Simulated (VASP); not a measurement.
# RbLuSe2 (R-3m) in VASP: notebook

The runs below take RbLuSe2 through single point, with PBEsol.

Program: VASP 6.6.1. These are calculated values, not measurements. Logs are shortened: lines on timing, memory, paths and dates and some standing lists are left out, and cuts for length are marked.

### Step 1. The cell of the first run

Symmetry: R-3m, No. 166, trigonal system. Conventional cell: a = 4.045 Å, b = 4.045 Å, c = 23.132 Å, α = 90.00°, β = 90.00°, γ = 120.00°. Rb (site symmetry -3m) has 6 Se at 3.31 Å and 6 Rb at 4.05 Å and 6 Lu at 4.51 Å within 4.6 Å. Lu (site symmetry -3m) has 6 Se at 2.78 Å within 3.7 Å. Se (site symmetry 3m) has 3 Lu at 2.78 Å and 3 Rb at 3.31 Å and 9 Se at 3.81 to 4.05 Å within 4.1 Å.

### Step 2. Single point, PBEsol (27.32 Å³/atom)

The input, INCAR:

```
SYSTEM = RbLuSe2
PREC = Accurate
ENCUT = 520
EDIFF = 1E-6
ISMEAR = -1
SIGMA = 0.03
LREAL = .False.
LASPH = .True.
NELM = 60
ALGO = Normal
ISIF = 2
LWAVE = .False.
LCHARG = .True.
GGA = PS
LELF = .True.
LVHAR = .True.
NBANDS = 31
```

The input, KPOINTS:

```
regular mesh
0
Gamma
  7 7 7
  0 0 0
```

The input, POSCAR:

```
RbLuSe2
1.0
    2.0225524350      1.1677211928      7.7106455251
   -2.0225524350      1.1677211928      7.7106455251
    0.0000000000     -2.3354423856      7.7106455251
Rb Lu Se
1 1 2
Direct
    0.0000000000      0.0000000000      0.0000000000
    0.5000000000      0.5000000000      0.5000000000
    0.2317900000      0.2317900000      0.2317900000
    0.7682100000      0.7682100000      0.7682100000
```

Potentials or basis: VASP PAW PBE potentials, release 64 (Rb_sv, Lu, Se).

Started as:

```sh
> cat potpaw_PBE.64/Rb_sv/POTCAR potpaw_PBE.64/Lu/POTCAR potpaw_PBE.64/Se/POTCAR > POTCAR
> mpirun -np 1 vasp_std > vasp.out
```

OUTCAR:

```text
SYSTEM = RbLuSe2
   PREC = Accurate
   ENCUT = 520
   EDIFF = 1E-6
   ISMEAR = -1
   LREAL = .False.
   LASPH = .True.
   NELM = 60
   ISIF = 2
   GGA = PS

 ion  position               nearest neighbor table
   1  0.000  0.000  0.000-   4 3.31   4 3.31   3 3.31   3 3.31   4 3.31   3 3.31   2 4.51   2 4.51
                             2 4.51   2 4.51   2 4.51   2 4.51
   2  0.500  0.500  0.500-   3 2.78   3 2.78   4 2.78   4 2.78   3 2.78   4 2.78   1 4.51   1 4.51
                             1 4.51   1 4.51   1 4.51   1 4.51
   3  0.232  0.232  0.232-   2 2.78   2 2.78   2 2.78   1 3.31   1 3.31   1 3.31
   4  0.768  0.768  0.768-   2 2.78   2 2.78   2 2.78   1 3.31   1 3.31   1 3.31

  LATTYP: Found a trigonal (rhomboedric) cell.
 ALAT       =     8.0565715754
 COS(alpha) =     0.8739540095

  Lattice vectors:

 A1 = (   2.0225524350,   1.1677211928,   7.7106455251)
 A2 = (  -2.0225524350,   1.1677211928,   7.7106455251)
 A3 = (   0.0000000000,  -2.3354423856,   7.7106455251)

Analysis of symmetry for initial positions (statically):
=====================================================================
 Subroutine PRICEL returns:
 Original cell was already a primitive cell.

 Routine SETGRP: Setting up the symmetry group for a
 trigonal (rhombohedral) supercell.

 Subroutine GETGRP returns: Found 12 space group operations
 (whereof 12 operations were pure point group operations)
 out of a pool of 12 trial point group operations.

The static configuration has the point symmetry D_3d.

Analysis of symmetry for dynamics (positions and initial velocities):
=====================================================================
 Subroutine PRICEL returns:
 Original cell was already a primitive cell.

 Routine SETGRP: Setting up the symmetry group for a
 trigonal (rhombohedral) supercell.

 Subroutine GETGRP returns: Found 12 space group operations
 (whereof 12 operations were pure point group operations)
 out of a pool of 12 trial point group operations.

The dynamic configuration has the point symmetry D_3d.

 Subroutine INISYM returns: Found 12 space group operations
 (whereof 12 operations are pure point group operations),
 and found     1 'primitive' translations

----------------------------------------------------------------------------------------

                                     Primitive cell

  volume of cell :     109.2650

  direct lattice vectors                    reciprocal lattice vectors
     2.022552435  1.167721193  7.710645525     0.247212379  0.142728134  0.043230276
    -2.022552435  1.167721193  7.710645525    -0.247212379  0.142728134  0.043230276
     0.000000000 -2.335442386  7.710645525     0.000000000 -0.285456268  0.043230276

  length of vectors
     8.056571575  8.056571575  8.056571575     0.288711166  0.288711166  0.288711166

  position of ions in fractional coordinates (direct lattice)
     0.000000000  0.000000000  0.000000000
     0.500000000  0.500000000  0.500000000
     0.231790000  0.231790000  0.231790000
     0.768210000  0.768210000  0.768210000

  ion indices of the primitive-cell ions
   primitive index   ion index
                 1           1
                 2           2
                 3           3
                 4           4

----------------------------------------------------------------------------------------

 KPOINTS: regular mesh

Automatic generation of k-mesh.
 Grid dimensions read from file:
 generate k-points for:    7    7    7

 Generating k-lattice:

  Cartesian coordinates                     Fractional coordinates (reciprocal lattice)
     0.035316054  0.020389733  0.006175754     0.142857143 -0.000000000 -0.000000000
    -0.035316054  0.020389733  0.006175754    -0.000000000  0.142857143 -0.000000000
     0.000000000 -0.040779467  0.006175754    -0.000000000 -0.000000000  0.142857143

  Length of vectors
     0.041244452  0.041244452  0.041244452

  Shift w.r.t. Gamma in fractional coordinates (k-lattice)
     0.000000000  0.000000000  0.000000000

 Subroutine IBZKPT returns following result:
 ===========================================

 Found     44 irreducible k-points:

 Following reciprocal coordinates:
            Coordinates               Weight
  0.000000  0.000000  0.000000      1.000000
  0.142857 -0.000000  0.000000      6.000000
  0.285714 -0.000000  0.000000      6.000000
  0.428571  0.000000  0.000000      6.000000
  0.142857  0.142857  0.000000      6.000000
  0.285714  0.142857  0.000000     12.000000
[... 16 lines left out ...]
  0.285714  0.285714  0.142857      6.000000
  0.428571  0.285714  0.142857     12.000000
 [... further k-points ...]
   k-points           NKPTS =     44   k-points in BZ     NKDIM =     44   number of bands    NBANDS=     31
   number of dos      NEDOS =    301   number of ions     NIONS =      4
   total plane-waves  NPLWV = 216000
   dimension x,y,z NGX =    60 NGY =   60 NGZ =   60
   dimension x,y,z NGXF=   120 NGYF=  120 NGZF=  120
   ions per type =               1   1   2
   NGX,Y,Z   is equivalent  to a cutoff of  12.38, 12.38, 12.38 a.u.
   NGXF,Y,Z  is equivalent  to a cutoff of  24.76, 24.76, 24.76 a.u.
 SYSTEM =  RbLuSe2
   PREC   = accura    normal or accurate (medium, high low for compatibility)
   ISTART =      0    job   : 0-new  1-cont  2-samecut
   ICHARG =      2    charge: 1-file 2-atom 10-const
   ISPIN  =      1    spin polarized calculation?
   LNONCOLLINEAR =      F non collinear calculations
   LSORBIT =      F    spin-orbit coupling
   LASPH  =      T    aspherical Exc in radial PAW
   ENCUT  =  520.0 eV  38.22 Ry    6.18 a.u.  14.98 14.98 14.98*2*pi/ulx,y,z
   NELM   =     60;   NELMIN=  2; NELMDL= -5     # of ELM steps
   EDIFF  = 0.1E-05   stopping-criterion for ELM
   LREAL  =      F    real-space projection
   EDIFFG = 0.1E-04   stopping-criterion for IOM
   NSW    =      0    number of steps for IOM
   IBRION =     -1    ionic relax: 0-MD 1-quasi-New 2-CG
   NFREE  =      0    steps in history (QN), initial steepest desc. (CG)
   ISIF   =      2    stress and relaxation
   ISYM   =      2    0-nonsym 1-usesym 2-fastsym
   POTIM  = 0.5000    time-step for ionic-motion
   TEBEG  =    0.0;   TEEND  =   0.0 temperature during run
   PSTRESS=    0.0 pullay stress
   NELECT =      46.0000    total number of electrons
   NUPDOWN=      -1.0000    fix difference up-down
   EMIN   =  10.00;   EMAX   =-10.00  energy-range for DOS
   EFERMI =   0.00;   METHOD = LEGACY
   ISMEAR =    -1;   SIGMA  =   0.03  broadening in eV -4-tet -1-fermi 0-gaus
   EFERMI_NEDOS =   21; number of points for ismear=-14 and -15
   IALGO  =     38    algorithm
   IMIX   =      4    mixing-type and parameters
     AMIX     =   0.40;   BMIX     =  1.00
     AMIX_MAG =   1.60;   BMIX_MAG =  1.00
  volume/ion in A,a.u.               =      27.32       184.34
  Fermi-wavevector in a.u.,A,eV,Ry     =   1.226970  2.318636 20.482950  1.505454
  Thomas-Fermi vector in A             =   2.361951
   LORBIT       =      0    0 simple, 1 ext, 2 COOP (PROOUT), +10 PAW based schemes
   GGA     = PS    functional components
   LHFCALC =     F    Hartree Fock is set to
   AEXX    =    0.0000 exact exchange contribution
   IVDW    =     0    specifies the selected vdW correction
   LEPSILON=     F    determine dielectric tensor
   LRPA    =     F    only Hartree local field effects (RPA)
 non-spin polarized calculation
  energy-cutoff  :      520.00
  volume of cell :      109.26
 maximum number of plane-waves:      2965
   NGX = 29   NGY = 29   NGZ = 29

 number of electron      46.0000003 magnetization

 Free energy of the ion-electron system (eV)
  ---------------------------------------------------
  ext. energy  EPLUGINS =         0.00000000
  ---------------------------------------------------
  free energy    TOTEN  =       -20.37419455 eV

  energy without entropy =      -20.37419455  energy(sigma->0) =      -20.37419455

 E-fermi :   2.5975     XC(G=0):  -9.5249

 val. band max:        1.9337005175   @ k =   0.0000   0.0000   0.0000
 cond. band min:       3.6324248723   @ k =  -0.4286  -0.4286   0.1429
 fundamental gap:      1.6987243547
 Fermi energy:         2.5974677546

 k-point     1 :       0.0000    0.0000    0.0000
  band No.  band energies     occupation
      1     -53.4878      2.00000
      2     -24.3314      2.00000
      3     -24.2204      2.00000
      4     -24.1370      2.00000
      5     -24.1370      2.00000
      6     -10.4748      2.00000
[... 23 lines left out ...]
     30       7.1210      0.00000
     31       7.9328      0.00000

 k-point     2 :       0.1429   -0.0000    0.0000
  band No.  band energies     occupation
      1     -53.4874      2.00000
      2     -24.3215      2.00000
      3     -24.2157      2.00000
      4     -24.1575      2.00000
      5     -24.1414      2.00000
      6     -10.3614      2.00000
[... 23 lines left out ...]
     30       7.6306      0.00000
     31       8.5185      0.00000

 k-point     3 :       0.2857   -0.0000    0.0000
  band No.  band energies     occupation
      1     -53.4864      2.00000
      2     -24.2992      2.00000
      3     -24.2079      2.00000
      4     -24.2002      2.00000
      5     -24.1513      2.00000
      6     -10.0979      2.00000
[... 23 lines left out ...]
     30       7.7822      0.00000
     31       8.3894      0.00000

 k-point     4 :       0.4286    0.0000    0.0000
  band No.  band energies     occupation
      1     -53.4856      2.00000
      2     -24.2818      2.00000
      3     -24.2391      2.00000
      4     -24.1959      2.00000
      5     -24.1591      2.00000
      6     -10.0055      2.00000
[... 23 lines left out ...]
     30       8.3864      0.00000
     31       8.5393      0.00000

 k-point     5 :       0.1429    0.1429    0.0000
  band No.  band energies     occupation
      1     -53.4874      2.00000
      2     -24.3216      2.00000
      3     -24.2155      2.00000
      4     -24.1576      2.00000
      5     -24.1414      2.00000
      6     -10.3877      2.00000
[... 23 lines left out ...]
     30       7.5277      0.00000
     31       8.4783      0.00000
[... 542 lines left out ...]
     30       8.3567      0.00000
     31       8.3924      0.00000

 k-point    22 :      -0.1429    0.1429    0.1429
  band No.  band energies     occupation
      1     -53.4864      2.00000
      2     -24.2990      2.00000
      3     -24.2077      2.00000
      4     -24.2006      2.00000
      5     -24.1513      2.00000
      6     -10.1346      2.00000
[... 23 lines left out ...]
     30       8.0033      0.00000
     31       8.4265      0.00000

 k-point    23 :       0.2857    0.2857    0.1429
  band No.  band energies     occupation
      1     -53.4874      2.00000
      2     -24.3226      2.00000
      3     -24.2145      2.00000
      4     -24.1576      2.00000
      5     -24.1414      2.00000
      6     -10.4705      2.00000
[... 23 lines left out ...]
     30       7.7415      0.00000
     31       8.3250      0.00000

 k-point    24 :       0.4286    0.2857    0.1429
  band No.  band energies     occupation
      1     -53.4867      2.00000
      2     -24.3062      2.00000
      3     -24.2072      2.00000
      4     -24.1877      2.00000
      5     -24.1515      2.00000
      6     -10.2442      2.00000
[... 23 lines left out ...]
     30       7.7003      0.00000
     31       8.3807      0.00000

 [... further k-points ...]

------------------------ aborting loop because EDIFF is reached ----------------------------------------

  FORCE on cell =-STRESS in cart. coord.  units (eV):
  Direction    XX          YY          ZZ          XY          YZ          ZX
  --------------------------------------------------------------------------------------
  -------------------------------------------------------------------------------------
  Total        1.4789340      1.4789340      1.7372649     -0.0000000      0.0000000      0.0000000
  in kB       21.6859494     21.6859494     25.4739148     -0.0000000      0.0000000      0.0000000
  external PRESSURE =      22.9486045 kB  Pullay stress =       0.0000000 kB

 VOLUME and BASIS-vectors are now :
 -----------------------------------------------------------------------------
  energy-cutoff  :      520.00
  volume of cell :      109.26
      direct lattice vectors                 reciprocal lattice vectors
     2.022552435  1.167721193  7.710645525     0.247212379  0.142728134  0.043230276
    -2.022552435  1.167721193  7.710645525    -0.247212379  0.142728134  0.043230276
     0.000000000 -2.335442386  7.710645525     0.000000000 -0.285456268  0.043230276

 POSITION                                       TOTAL-FORCE (eV/Angst)
 -----------------------------------------------------------------------------------
      0.00000      0.00000      0.00000         0.000000     -0.000000      0.000000
      0.00000      0.00000     11.56597         0.000000     -0.000000      0.000000
      0.00000      0.00000      5.36175         0.000000     -0.000000      0.164345
      0.00000      0.00000     17.77018         0.000000      0.000000     -0.164345
 -----------------------------------------------------------------------------------
    total drift:                               -0.000000      0.000000     -0.000000

  FREE ENERGIE OF THE ION-ELECTRON SYSTEM (eV)
  ---------------------------------------------------
  free  energy   TOTEN  =       -20.3741945472 eV

  energy  without entropy=      -20.3741945472  energy(sigma->0) =      -20.37419455
```

Wall time 4.9 min (1 thread of Intel Xeon Platinum 8488C (Sapphire Rapids), shared host); peak memory 0.62 GiB.

What came out:

| Property | Result |
| --- | --- |
| Free energy | -20.3742 eV |
| Pressure | 2.3 GPa |
| Largest force | 0.164 eV/Å |
| Band gap on the k mesh | 1.70 eV (least direct gap 2.65 eV) |

Forces in eV/Å, atoms in the order of the input:
```
Rb   0.000  0.000  0.000
Lu   0.000  0.000  0.000
Se   0.000  0.000  0.164
Se   0.000  0.000 -0.164
```

Caveat: the PAW data sets were made with another functional, which shifts forces and pressure a little; spin-orbit coupling is left out, which moves the levels of the heavy elements; an odd mesh through Γ misses points on the zone boundary, where band edges can lie.

### Step 3. Single point, PBEsol (28.48 Å³/atom)

This run uses another cell than the first one, of 28.48 Å³/atom.

The input, INCAR:

```
PREC = Accurate
ENCUT = 520
EDIFF = 1E-7
ISMEAR = -1
SIGMA = 0.03
LREAL = False
LASPH = True
NELM = 80
ALGO = Normal
ISIF = 2
LWAVE = False
LCHARG = False
GGA = PS
NBANDS = 31
```

The input, KPOINTS:

```
regular mesh
0
Gamma
  7 7 7
```

The input, POSCAR:

```
RbLuSe2
1.0
    2.0508435458      1.1840550732      7.8185006901
   -2.0508435458      1.1840550732      7.8185006901
    0.0000000000     -2.3681101464      7.8185006901
Rb Lu Se
1 1 2
Direct
    0.0000000000      0.0000000000      0.0000000000
    0.5000000000      0.5000000000      0.5000000000
    0.2317900000      0.2317900000      0.2317900000
    0.7682100000      0.7682100000      0.7682100000
```

Potentials or basis: VASP PAW PBE potentials, release 64 (Rb_sv, Lu, Se).

Started as:

```sh
> cat potpaw_PBE.64/Rb_sv/POTCAR potpaw_PBE.64/Lu/POTCAR potpaw_PBE.64/Se/POTCAR > POTCAR
> mpirun -np 1 vasp_std > vasp.out
```

OUTCAR:

```text
PREC = Accurate
   ENCUT = 520
   EDIFF = 1E-7
   ISMEAR = -1
   LREAL = False
   LASPH = True
   NELM = 80
   ISIF = 2
   GGA = PS

 ion  position               nearest neighbor table
   1  0.000  0.000  0.000-   4 3.36   3 3.36   4 3.36   4 3.36   3 3.36   3 3.36   2 4.57   2 4.57
                             2 4.57   2 4.57   2 4.57   2 4.57
   2  0.500  0.500  0.500-   3 2.82   4 2.82   3 2.82   3 2.82   4 2.82   4 2.82   1 4.57   1 4.57
                             1 4.57   1 4.57   1 4.57   1 4.57
   3  0.232  0.232  0.232-   2 2.82   2 2.82   2 2.82   1 3.36   1 3.36   1 3.36
[... 1019 lines left out ...]
  --------------------------------------------------------------------------------------
  -------------------------------------------------------------------------------------
  Total       -0.0442420     -0.0442420      0.1357916      0.0000000      0.0000000      0.0000000
  in kB       -0.6222521     -0.6222521      1.9098725      0.0000000      0.0000000      0.0000000
  external PRESSURE =       0.2217894 kB  Pullay stress =       0.0000000 kB

 VOLUME and BASIS-vectors are now :
 -----------------------------------------------------------------------------
  energy-cutoff  :      520.00
  volume of cell :      113.91
      direct lattice vectors                 reciprocal lattice vectors
     2.050843546  1.184055073  7.818500690     0.243802118  0.140759218  0.042633920
    -2.050843546  1.184055073  7.818500690    -0.243802118  0.140759218  0.042633920
     0.000000000 -2.368110146  7.818500690     0.000000000 -0.281518437  0.042633920

 POSITION                                       TOTAL-FORCE (eV/Angst)
 -----------------------------------------------------------------------------------
      0.00000      0.00000      0.00000         0.000000     -0.000000     -0.000000
      0.00000      0.00000     11.72775         0.000000     -0.000000     -0.000000
      0.00000      0.00000      5.43675         0.000000     -0.000000     -0.049390
      0.00000      0.00000     18.01875         0.000000      0.000000      0.049390
 -----------------------------------------------------------------------------------
    total drift:                               -0.000000      0.000000     -0.000000

  FREE ENERGIE OF THE ION-ELECTRON SYSTEM (eV)
  ---------------------------------------------------
  free  energy   TOTEN  =       -20.4071218890 eV

  energy  without entropy=      -20.4071218890  energy(sigma->0) =      -20.40712189
```

OSZICAR:

```text
N       E                     dE             d eps       ncg     rms          rms(c)
DAV:   1     0.325700582234E+03    0.32570E+03   -0.19166E+04  3965   0.375E+03
DAV:   2     0.205881054583E+02   -0.30511E+03   -0.28855E+03  3377   0.629E+02
DAV:   3    -0.181470819768E+02   -0.38735E+02   -0.38129E+02  3578   0.119E+02
DAV:   4    -0.211147137577E+02   -0.29676E+01   -0.29462E+01  4737   0.302E+01
DAV:   5    -0.212161771964E+02   -0.10146E+00   -0.10134E+00  3704   0.406E+00    0.751E+00
DAV:   6    -0.204761073825E+02    0.74007E+00   -0.13812E+00  4655   0.389E+01    0.437E+00
DAV:   7    -0.204069693102E+02    0.69138E-01   -0.10443E+00  3612   0.474E+00    0.178E+00
DAV:   8    -0.204056242626E+02    0.13450E-02   -0.10155E-01  3932   0.356E+00    0.523E-01
DAV:   9    -0.204063940723E+02   -0.76981E-03   -0.84449E-03  3759   0.129E+00    0.157E-01
DAV:  10    -0.204069045147E+02   -0.51044E-03   -0.17370E-03  3801   0.198E-01    0.978E-02
DAV:  11    -0.204070996201E+02   -0.19511E-03   -0.25364E-04  3368   0.132E-01    0.253E-02
DAV:  12    -0.204071181602E+02   -0.18540E-04   -0.68345E-05  3868   0.640E-02    0.869E-03
DAV:  13    -0.204071217890E+02   -0.36289E-05   -0.14616E-05  3218   0.228E-02    0.306E-03
DAV:  14    -0.204071218372E+02   -0.48156E-07   -0.14005E-06  3812   0.100E-02    0.241E-03
DAV:  15    -0.204071219674E+02   -0.13023E-06   -0.56576E-07  3273   0.500E-03    0.751E-04
DAV:  16    -0.204071218890E+02    0.78460E-07   -0.89843E-08  2231   0.401E-03
   1 F= -.20407122E+02 E0= -.20407122E+02  d E =-.156065E-12
```

Wall time 6.4 min (1 thread of Intel Xeon Platinum 8488C (Sapphire Rapids), shared host); peak memory 0.67 GiB.

What came out:

| Quantity | Value |
| --- | --- |
| Free energy | -20.4071 eV |
| Pressure | 0.0 GPa |
| Largest force | 0.049 eV/Å |
| Band gap on the k mesh | 1.80 eV (least direct gap 2.58 eV) |

Forces in eV/Å, atoms in the order of the input:
```
Rb   0.000  0.000  0.000
Lu   0.000  0.000  0.000
Se   0.000  0.000 -0.049
Se   0.000  0.000  0.049
```

Caveat: the PAW data sets were made with another functional, which shifts forces and pressure a little; spin-orbit coupling is left out, which moves the levels of the heavy elements; an odd mesh through Γ misses points on the zone boundary, where band edges can lie.

(Part 1 of 2 ends here.)
